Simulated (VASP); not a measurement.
# SnAs (Fm-3m) in VASP: notebook, part 2 of 2

VASP 6.6.1. Earlier steps stand in the parts before.

## Step 3: Single point, PBEsol

File INCAR:

```
SYSTEM = SnAs
  PREC = Accurate
  ENCUT = 520
  EDIFF = 1E-7
  ISMEAR = 0
  SIGMA = 0.02
  LREAL = .False.
  LASPH = .True.
  NELM = 60
  ALGO = Normal
  ISIF = 2
  LWAVE = .False.
  LCHARG = .False.
  GGA = PS
```

File KPOINTS:

```
Automatic mesh
0
Gamma
  10 10 10
  0 0 0
```

File POSCAR:

```
SnAs
1.0
    0.0000000000      2.8405000000      2.8405000000
    2.8405000000      0.0000000000      2.8405000000
    2.8405000000      2.8405000000      0.0000000000
Sn As
1 1
Direct
    0.0000000000      0.0000000000      0.0000000000
    0.5000000000      0.5000000000      0.5000000000
```

Potentials or basis: VASP PAW PBE potentials, release 64 (Sn_d, As).

Started as:

```sh
cat potpaw_PBE.64/Sn_d/POTCAR potpaw_PBE.64/As/POTCAR > POTCAR
mpirun -np 1 vasp_std > vasp.out
```

OUTCAR:

```text
SYSTEM = SnAs
   PREC = Accurate
   ENCUT = 520
   EDIFF = 1E-7
   ISMEAR = 0
   LREAL = .False.
   LASPH = .True.
   NELM = 60
   ISIF = 2
   GGA = PS

 ion  position               nearest neighbor table
   1  0.000  0.000  0.000-   2 2.84   2 2.84   2 2.84   2 2.84   2 2.84   2 2.84
   2  0.500  0.500  0.500-   1 2.84   1 2.84   1 2.84   1 2.84   1 2.84   1 2.84

  LATTYP: Found a face centered cubic cell.
 ALAT       =     5.6810000000

  Lattice vectors:

 A1 = (   0.0000000000,   2.8405000000,   2.8405000000)
 A2 = (   2.8405000000,   0.0000000000,   2.8405000000)
 A3 = (   2.8405000000,   2.8405000000,   0.0000000000)

Analysis of symmetry for initial positions (statically):
=====================================================================
 Subroutine PRICEL returns:
 Original cell was already a primitive cell.

 Routine SETGRP: Setting up the symmetry group for a
 face centered cubic supercell.

 Subroutine GETGRP returns: Found 48 space group operations
 (whereof 48 operations were pure point group operations)
 out of a pool of 48 trial point group operations.

The static configuration has the point symmetry O_h .

Analysis of symmetry for dynamics (positions and initial velocities):
=====================================================================
 Subroutine PRICEL returns:
 Original cell was already a primitive cell.

 Routine SETGRP: Setting up the symmetry group for a
 face centered cubic supercell.

 Subroutine GETGRP returns: Found 48 space group operations
 (whereof 48 operations were pure point group operations)
 out of a pool of 48 trial point group operations.

The dynamic configuration has the point symmetry O_h .

 Subroutine INISYM returns: Found 48 space group operations
 (whereof 48 operations are pure point group operations),
 and found     1 'primitive' translations

----------------------------------------------------------------------------------------

                                     Primitive cell

  volume of cell :      45.8368

  direct lattice vectors                    reciprocal lattice vectors
     0.000000000  2.840500000  2.840500000    -0.176025348  0.176025348  0.176025348
[... 123 lines left out ...]
   NGX = 15   NGY = 15   NGZ = 15

 number of electron      18.9999997 magnetization

 Free energy of the ion-electron system (eV)
  ---------------------------------------------------
  ext. energy  EPLUGINS =         0.00000000
  ---------------------------------------------------
  free energy    TOTEN  =        -9.52796322 eV

  energy without entropy =       -9.52741918  energy(sigma->0) =       -9.52769120

 E-fermi :   7.3278     XC(G=0): -10.5647

 val. band max:        7.2973326285   @ k =  -0.3000   0.5000   0.2000
 cond. band min:       7.3306855190   @ k =   0.4000   0.2000   0.1000
 fundamental gap:      0.0333528905
 Fermi energy:         7.3278496102

 k-point     1 :       0.0000    0.0000    0.0000
  band No.  band energies     occupation
      1     -14.2963      2.00000
      2     -14.2963      2.00000
      3     -14.2845      2.00000
      4     -14.2845      2.00000
      5     -14.2845      2.00000
      6      -6.1769      2.00000
      7       4.6692      2.00000
      8       6.0745      2.00000
      9       6.0745      2.00000
     10       6.0745      2.00000
     11      12.7495      0.00000
     12      12.7495      0.00000
     13      12.7495      0.00000
[... 354 lines left out ...]
  band No.  band energies     occupation
      1     -14.3365      2.00000
      2     -14.2940      2.00000
      3     -14.2865      2.00000
      4     -14.2572      2.00000
      5     -14.2557      2.00000
      6      -4.2514      2.00000
      7       0.9337      2.00000
      8       3.5065      2.00000
      9       4.2611      2.00000
     10       4.6911      2.00000
     11      10.5161      0.00000
     12      13.2850      0.00000
     13      13.4344      0.00000

 [... further k-points ...]

------------------------ aborting loop because EDIFF is reached ----------------------------------------

  FORCE on cell =-STRESS in cart. coord.  units (eV):
  Direction    XX          YY          ZZ          XY          YZ          ZX
  --------------------------------------------------------------------------------------
  -------------------------------------------------------------------------------------
  Total        0.4166861      0.4166861      0.4166861      0.0000000     -0.0000000      0.0000000
  in kB       14.5648231     14.5648231     14.5648231      0.0000000     -0.0000000      0.0000000
  external PRESSURE =      14.5648231 kB  Pullay stress =       0.0000000 kB

 VOLUME and BASIS-vectors are now :
 -----------------------------------------------------------------------------
  energy-cutoff  :      520.00
  volume of cell :       45.84
      direct lattice vectors                 reciprocal lattice vectors
     0.000000000  2.840500000  2.840500000    -0.176025348  0.176025348  0.176025348
     2.840500000  0.000000000  2.840500000     0.176025348 -0.176025348  0.176025348
     2.840500000  2.840500000  0.000000000     0.176025348  0.176025348 -0.176025348

 POSITION                                       TOTAL-FORCE (eV/Angst)
 -----------------------------------------------------------------------------------
      0.00000      0.00000      0.00000         0.000000     -0.000000     -0.000000
      2.84050      2.84050      2.84050        -0.000000      0.000000      0.000000
 -----------------------------------------------------------------------------------
    total drift:                               -0.000000      0.000000      0.000000

  FREE ENERGIE OF THE ION-ELECTRON SYSTEM (eV)
  ---------------------------------------------------
  free  energy   TOTEN  =        -9.5279632203 eV

  energy  without entropy=       -9.5274191786  energy(sigma->0) =       -9.52769120
```

Run time: 12 s. Hardware: 1 thread of Intel Xeon 6975P-C (Granite Rapids), shared host; peak memory 0.18 GiB.

Results:

```yaml
Free_energy: -9.5280 eV
Pressure: 1.5 GPa
Band_gap_on_the_k_mesh: none (metal or under the smearing width)
```

Caveat: the PAW data sets were made with another functional, which shifts forces and pressure a little.

## Step 4: Single point, PBEsol

INCAR is that of step 3.

File KPOINTS:

```
Automatic mesh
0
Gamma
  14 14 14
  0 0 0
```

POSCAR is that of step 3.

Started as:

```sh
cat potpaw_PBE.64/Sn_d/POTCAR potpaw_PBE.64/As/POTCAR > POTCAR
mpirun -np 1 vasp_std > vasp.out
```

Run time: 23 s. Hardware: 1 thread of Intel Xeon 6975P-C (Granite Rapids), shared host; peak memory 0.21 GiB.

It converged, with:

```yaml
Free_energy: -9.5442 eV
Pressure: 1.4 GPa
Band_gap_on_the_k_mesh: none (metal or under the smearing width)
```

Levels at points of the mesh, in eV from the Fermi level:
| k point | band 8 | band 9 | band 10 | band 11 | band 12 | band 13 |
| --- | --- | --- | --- | --- | --- | --- |
| (0.00, 0.00, 0.00) | -1.13 | -1.13 | -1.13 | 5.56 | 5.56 | 5.56 |
| (0.50, 0.00, 0.00) | -0.64 | -0.64 | 0.85 | 1.34 | 1.34 | 2.47 |
| (0.50, 0.50, 0.00) | -5.55 | -3.41 | -3.41 | 2.60 | 7.68 | 7.68 |

Caveat: the PAW data sets were made with another functional, which shifts forces and pressure a little.

## Step 5: Single point, PBEsol

Changes to INCAR since step 4:

```diff
@@ -2,3 +2,3 @@
   PREC = Accurate
-  ENCUT = 520
+  ENCUT = 200
   EDIFF = 1E-7
```

File KPOINTS:

```
Automatic mesh
0
Gamma
  8 8 8
  0 0 0
```

POSCAR is that of step 4.

Potentials or basis: VASP PAW PBE potentials, release 64 (Sn_d, As).

Started as:

```sh
cat potpaw_PBE.64/Sn_d/POTCAR potpaw_PBE.64/As/POTCAR > POTCAR
mpirun -np 1 vasp_std > vasp.out
```

OUTCAR:

```text
SYSTEM = SnAs
   PREC = Accurate
   ENCUT = 200
   EDIFF = 1E-7
   ISMEAR = 0
   LREAL = .False.
   LASPH = .True.
   NELM = 60
   ISIF = 2
   GGA = PS

 ion  position               nearest neighbor table
   1  0.000  0.000  0.000-   2 2.84   2 2.84   2 2.84   2 2.84   2 2.84   2 2.84
   2  0.500  0.500  0.500-   1 2.84   1 2.84   1 2.84   1 2.84   1 2.84   1 2.84

  LATTYP: Found a face centered cubic cell.
 ALAT       =     5.6810000000

  Lattice vectors:

 A1 = (   0.0000000000,   2.8405000000,   2.8405000000)
 A2 = (   2.8405000000,   0.0000000000,   2.8405000000)
 A3 = (   2.8405000000,   2.8405000000,   0.0000000000)

Analysis of symmetry for initial positions (statically):
=====================================================================
 Subroutine PRICEL returns:
 Original cell was already a primitive cell.

 Routine SETGRP: Setting up the symmetry group for a
 face centered cubic supercell.

 Subroutine GETGRP returns: Found 48 space group operations
 (whereof 48 operations were pure point group operations)
 out of a pool of 48 trial point group operations.

The static configuration has the point symmetry O_h .

Analysis of symmetry for dynamics (positions and initial velocities):
=====================================================================
 Subroutine PRICEL returns:
 Original cell was already a primitive cell.

 Routine SETGRP: Setting up the symmetry group for a
 face centered cubic supercell.

 Subroutine GETGRP returns: Found 48 space group operations
 (whereof 48 operations were pure point group operations)
 out of a pool of 48 trial point group operations.

The dynamic configuration has the point symmetry O_h .

 Subroutine INISYM returns: Found 48 space group operations
 (whereof 48 operations are pure point group operations),
 and found     1 'primitive' translations

----------------------------------------------------------------------------------------

                                     Primitive cell

  volume of cell :      45.8368

  direct lattice vectors                    reciprocal lattice vectors
     0.000000000  2.840500000  2.840500000    -0.176025348  0.176025348  0.176025348
     2.840500000  0.000000000  2.840500000     0.176025348 -0.176025348  0.176025348
     2.840500000  2.840500000  0.000000000     0.176025348  0.176025348 -0.176025348

  length of vectors
     4.017073624  4.017073624  4.017073624     0.304884846  0.304884846  0.304884846

  position of ions in fractional coordinates (direct lattice)
     0.000000000  0.000000000  0.000000000
     0.500000000  0.500000000  0.500000000

  ion indices of the primitive-cell ions
   primitive index   ion index
                 1           1
                 2           2

----------------------------------------------------------------------------------------

 KPOINTS: Automatic mesh

Automatic generation of k-mesh.
 Grid dimensions read from file:
 generate k-points for:    8    8    8

 Generating k-lattice:

  Cartesian coordinates                     Fractional coordinates (reciprocal lattice)
    -0.022003168  0.022003168  0.022003168     0.125000000  0.000000000  0.000000000
     0.022003168 -0.022003168  0.022003168     0.000000000  0.125000000  0.000000000
     0.022003168  0.022003168 -0.022003168     0.000000000  0.000000000  0.125000000

  Length of vectors
     0.038110606  0.038110606  0.038110606

  Shift w.r.t. Gamma in fractional coordinates (k-lattice)
     0.000000000  0.000000000  0.000000000

[... 37 lines left out ...]
   ions per type =               1   1
   NGX,Y,Z   is equivalent  to a cutoff of   8.28,  8.28,  8.28 a.u.
   NGXF,Y,Z  is equivalent  to a cutoff of  16.55, 16.55, 16.55 a.u.
 SYSTEM =  SnAs
   PREC   = accura    normal or accurate (medium, high low for compatibility)
   ISTART =      0    job   : 0-new  1-cont  2-samecut
   ICHARG =      2    charge: 1-file 2-atom 10-const
   ISPIN  =      1    spin polarized calculation?
   LNONCOLLINEAR =      F non collinear calculations
   LSORBIT =      F    spin-orbit coupling
   LASPH  =      T    aspherical Exc in radial PAW
   ENCUT  =  200.0 eV  14.70 Ry    3.83 a.u.   4.63  4.63  4.63*2*pi/ulx,y,z
   NELM   =     60;   NELMIN=  2; NELMDL= -5     # of ELM steps
   EDIFF  = 0.1E-06   stopping-criterion for ELM
   LREAL  =      F    real-space projection
   EDIFFG = 0.1E-05   stopping-criterion for IOM
   NSW    =      0    number of steps for IOM
   IBRION =     -1    ionic relax: 0-MD 1-quasi-New 2-CG
   NFREE  =      0    steps in history (QN), initial steepest desc. (CG)
   ISIF   =      2    stress and relaxation
   ISYM   =      2    0-nonsym 1-usesym 2-fastsym
   POTIM  = 0.5000    time-step for ionic-motion
   TEBEG  =    0.0;   TEEND  =   0.0 temperature during run
   PSTRESS=    0.0 pullay stress
   NELECT =      19.0000    total number of electrons
   NUPDOWN=      -1.0000    fix difference up-down
   EMIN   =  10.00;   EMAX   =-10.00  energy-range for DOS
   EFERMI =   0.00;   METHOD = LEGACY
   ISMEAR =     0;   SIGMA  =   0.02  broadening in eV -4-tet -1-fermi 0-gaus
   EFERMI_NEDOS =   21; number of points for ismear=-14 and -15
   IALGO  =     38    algorithm
   IMIX   =      4    mixing-type and parameters
     AMIX     =   0.40;   BMIX     =  1.00
     AMIX_MAG =   1.60;   BMIX_MAG =  1.00
  volume/ion in A,a.u.               =      22.92       154.66
  Fermi-wavevector in a.u.,A,eV,Ry     =   1.220641  2.306677 20.272193  1.489964
  Thomas-Fermi vector in A             =   2.355851
   LORBIT       =      0    0 simple, 1 ext, 2 COOP (PROOUT), +10 PAW based schemes
   GGA     = PS    functional components
   LHFCALC =     F    Hartree Fock is set to
   AEXX    =    0.0000 exact exchange contribution
   IVDW    =     0    specifies the selected vdW correction
   LEPSILON=     F    determine dielectric tensor
   LRPA    =     F    only Hartree local field effects (RPA)
 non-spin polarized calculation
 Gauss-broadening in eV      SIGMA  =   0.02
  energy-cutoff  :      200.00
  volume of cell :       45.84
 maximum number of plane-waves:       304
   NGX =  9   NGY =  9   NGZ =  9

 number of electron      19.0000072 magnetization

 Free energy of the ion-electron system (eV)
  ---------------------------------------------------
  ext. energy  EPLUGINS =         0.00000000
  ---------------------------------------------------
  free energy    TOTEN  =        -9.39321440 eV

  energy without entropy =       -9.39228626  energy(sigma->0) =       -9.39275033

 E-fermi :   7.0859     XC(G=0): -10.5632

 val. band max:        7.0771398759   @ k =   0.3750   0.1250   0.0000
 cond. band min:       7.0968005585   @ k =   0.5000   0.1250   0.0000
 fundamental gap:      0.0196606826
 Fermi energy:         7.0859141360

 k-point     1 :       0.0000    0.0000    0.0000
  band No.  band energies     occupation
      1     -14.3746      2.00000
      2     -14.3746      2.00000
      3     -14.3450      2.00000
      4     -14.3450      2.00000
      5     -14.3450      2.00000
      6      -6.1821      2.00000
      7       4.6530      2.00000
      8       6.0783      2.00000
      9       6.0783      2.00000
     10       6.0783      2.00000
     11      12.7510      0.00000
     12      12.7510      0.00000
     13      12.7510      0.00000
[... 354 lines left out ...]
  band No.  band energies     occupation
      1     -14.4184      2.00000
      2     -14.3883      2.00000
      3     -14.3591      2.00000
      4     -14.3543      2.00000
      5     -14.3411      2.00000
      6      -3.6603      2.00000
      7      -0.9304      2.00000
      8       3.7236      2.00000
      9       4.2742      2.00000
     10       7.8852      0.00000
     11       8.7779      0.00000
     12      11.9459      0.00000
     13      13.2679      0.00000

 [... further k-points ...]

------------------------ aborting loop because EDIFF is reached ----------------------------------------

  FORCE on cell =-STRESS in cart. coord.  units (eV):
  Direction    XX          YY          ZZ          XY          YZ          ZX
  --------------------------------------------------------------------------------------
  -------------------------------------------------------------------------------------
  Total       -2.8127814     -2.8127814     -2.8127814     -0.0000000     -0.0000000      0.0000000
  in kB      -98.3178090    -98.3178090    -98.3178090     -0.0000000     -0.0000000      0.0000000
  external PRESSURE =     -98.3178090 kB  Pullay stress =       0.0000000 kB

 VOLUME and BASIS-vectors are now :
 -----------------------------------------------------------------------------
  energy-cutoff  :      200.00
  volume of cell :       45.84
      direct lattice vectors                 reciprocal lattice vectors
     0.000000000  2.840500000  2.840500000    -0.176025348  0.176025348  0.176025348
     2.840500000  0.000000000  2.840500000     0.176025348 -0.176025348  0.176025348
     2.840500000  2.840500000  0.000000000     0.176025348  0.176025348 -0.176025348

 POSITION                                       TOTAL-FORCE (eV/Angst)
 -----------------------------------------------------------------------------------
      0.00000      0.00000      0.00000        -0.000000      0.000000      0.000000
      2.84050      2.84050      2.84050         0.000000     -0.000000     -0.000000
 -----------------------------------------------------------------------------------
    total drift:                                0.000000     -0.000000     -0.000000

  FREE ENERGIE OF THE ION-ELECTRON SYSTEM (eV)
  ---------------------------------------------------
  free  energy   TOTEN  =        -9.3932143956 eV

  energy  without entropy=       -9.3922862573  energy(sigma->0) =       -9.39275033
```

OSZICAR:

```text
N       E                     dE             d eps       ncg     rms          rms(c)
DAV:   1     0.733447484125E+02    0.73345E+02   -0.59339E+03   772   0.889E+02
DAV:   2    -0.586395337616E+01   -0.79209E+02   -0.78105E+02   864   0.240E+02
DAV:   3    -0.948761911838E+01   -0.36237E+01   -0.36111E+01   914   0.556E+01
DAV:   4    -0.952249953192E+01   -0.34880E-01   -0.34876E-01   839   0.578E+00
DAV:   5    -0.952307689206E+01   -0.57736E-03   -0.57735E-03   909   0.684E-01    0.289E+00
DAV:   6    -0.940354044171E+01    0.11954E+00   -0.25934E-01   993   0.563E+00    0.165E+00
DAV:   7    -0.939450586033E+01    0.90346E-02   -0.59069E-02   942   0.228E+00    0.532E-01
DAV:   8    -0.939342423065E+01    0.10816E-02   -0.75654E-03   889   0.831E-01    0.881E-02
DAV:   9    -0.939321510070E+01    0.20913E-03   -0.13739E-03   953   0.399E-01    0.465E-02
DAV:  10    -0.939321910636E+01   -0.40057E-05   -0.73606E-05   859   0.777E-02    0.242E-02
DAV:  11    -0.939321466305E+01    0.44433E-05   -0.24536E-05   976   0.543E-02    0.286E-03
DAV:  12    -0.939321438790E+01    0.27515E-06   -0.15128E-06   869   0.987E-03    0.225E-03
DAV:  13    -0.939321439558E+01   -0.76898E-08   -0.13415E-08   452   0.103E-03
   1 F= -.93932144E+01 E0= -.93927503E+01  d E =-.928138E-03
```

It took 3.2 s on 1 thread of Intel Xeon 6975P-C (Granite Rapids), shared host; peak memory 0.12 GiB.

The run converged, but a check on its numbers failed (symmetry, net force, bounds or a known fault of this set-up), so they aren't taken as properties of the crystal.

Caveat: the cutoff lies under the usual one of these potentials, so the numbers hold a large basis-set error; the PAW data sets were made with another functional, which shifts forces and pressure a little.

## Step 6: Overview

```tsv
k mesh	gap on the mesh (eV)	pressure (GPa)
8 × 8 × 8	none	1.4
10 × 10 × 10	none	1.5
14 × 14 × 14	none	1.4
```

Alike in all rows: task single point; level PBEsol; potentials or basis VASP PAW PBE potentials, release 64 (Sn_d, As); no spin polarisation; cell as given; cutoff (eV) 520; smearing gaussian 0.02 eV.

Every run on the cell as given and a fine mesh finds a metal.

Caveats: the PAW data sets were made with another functional, which shifts forces and pressure a little.

Absolute energies hang on the potentials; compare differences alone.
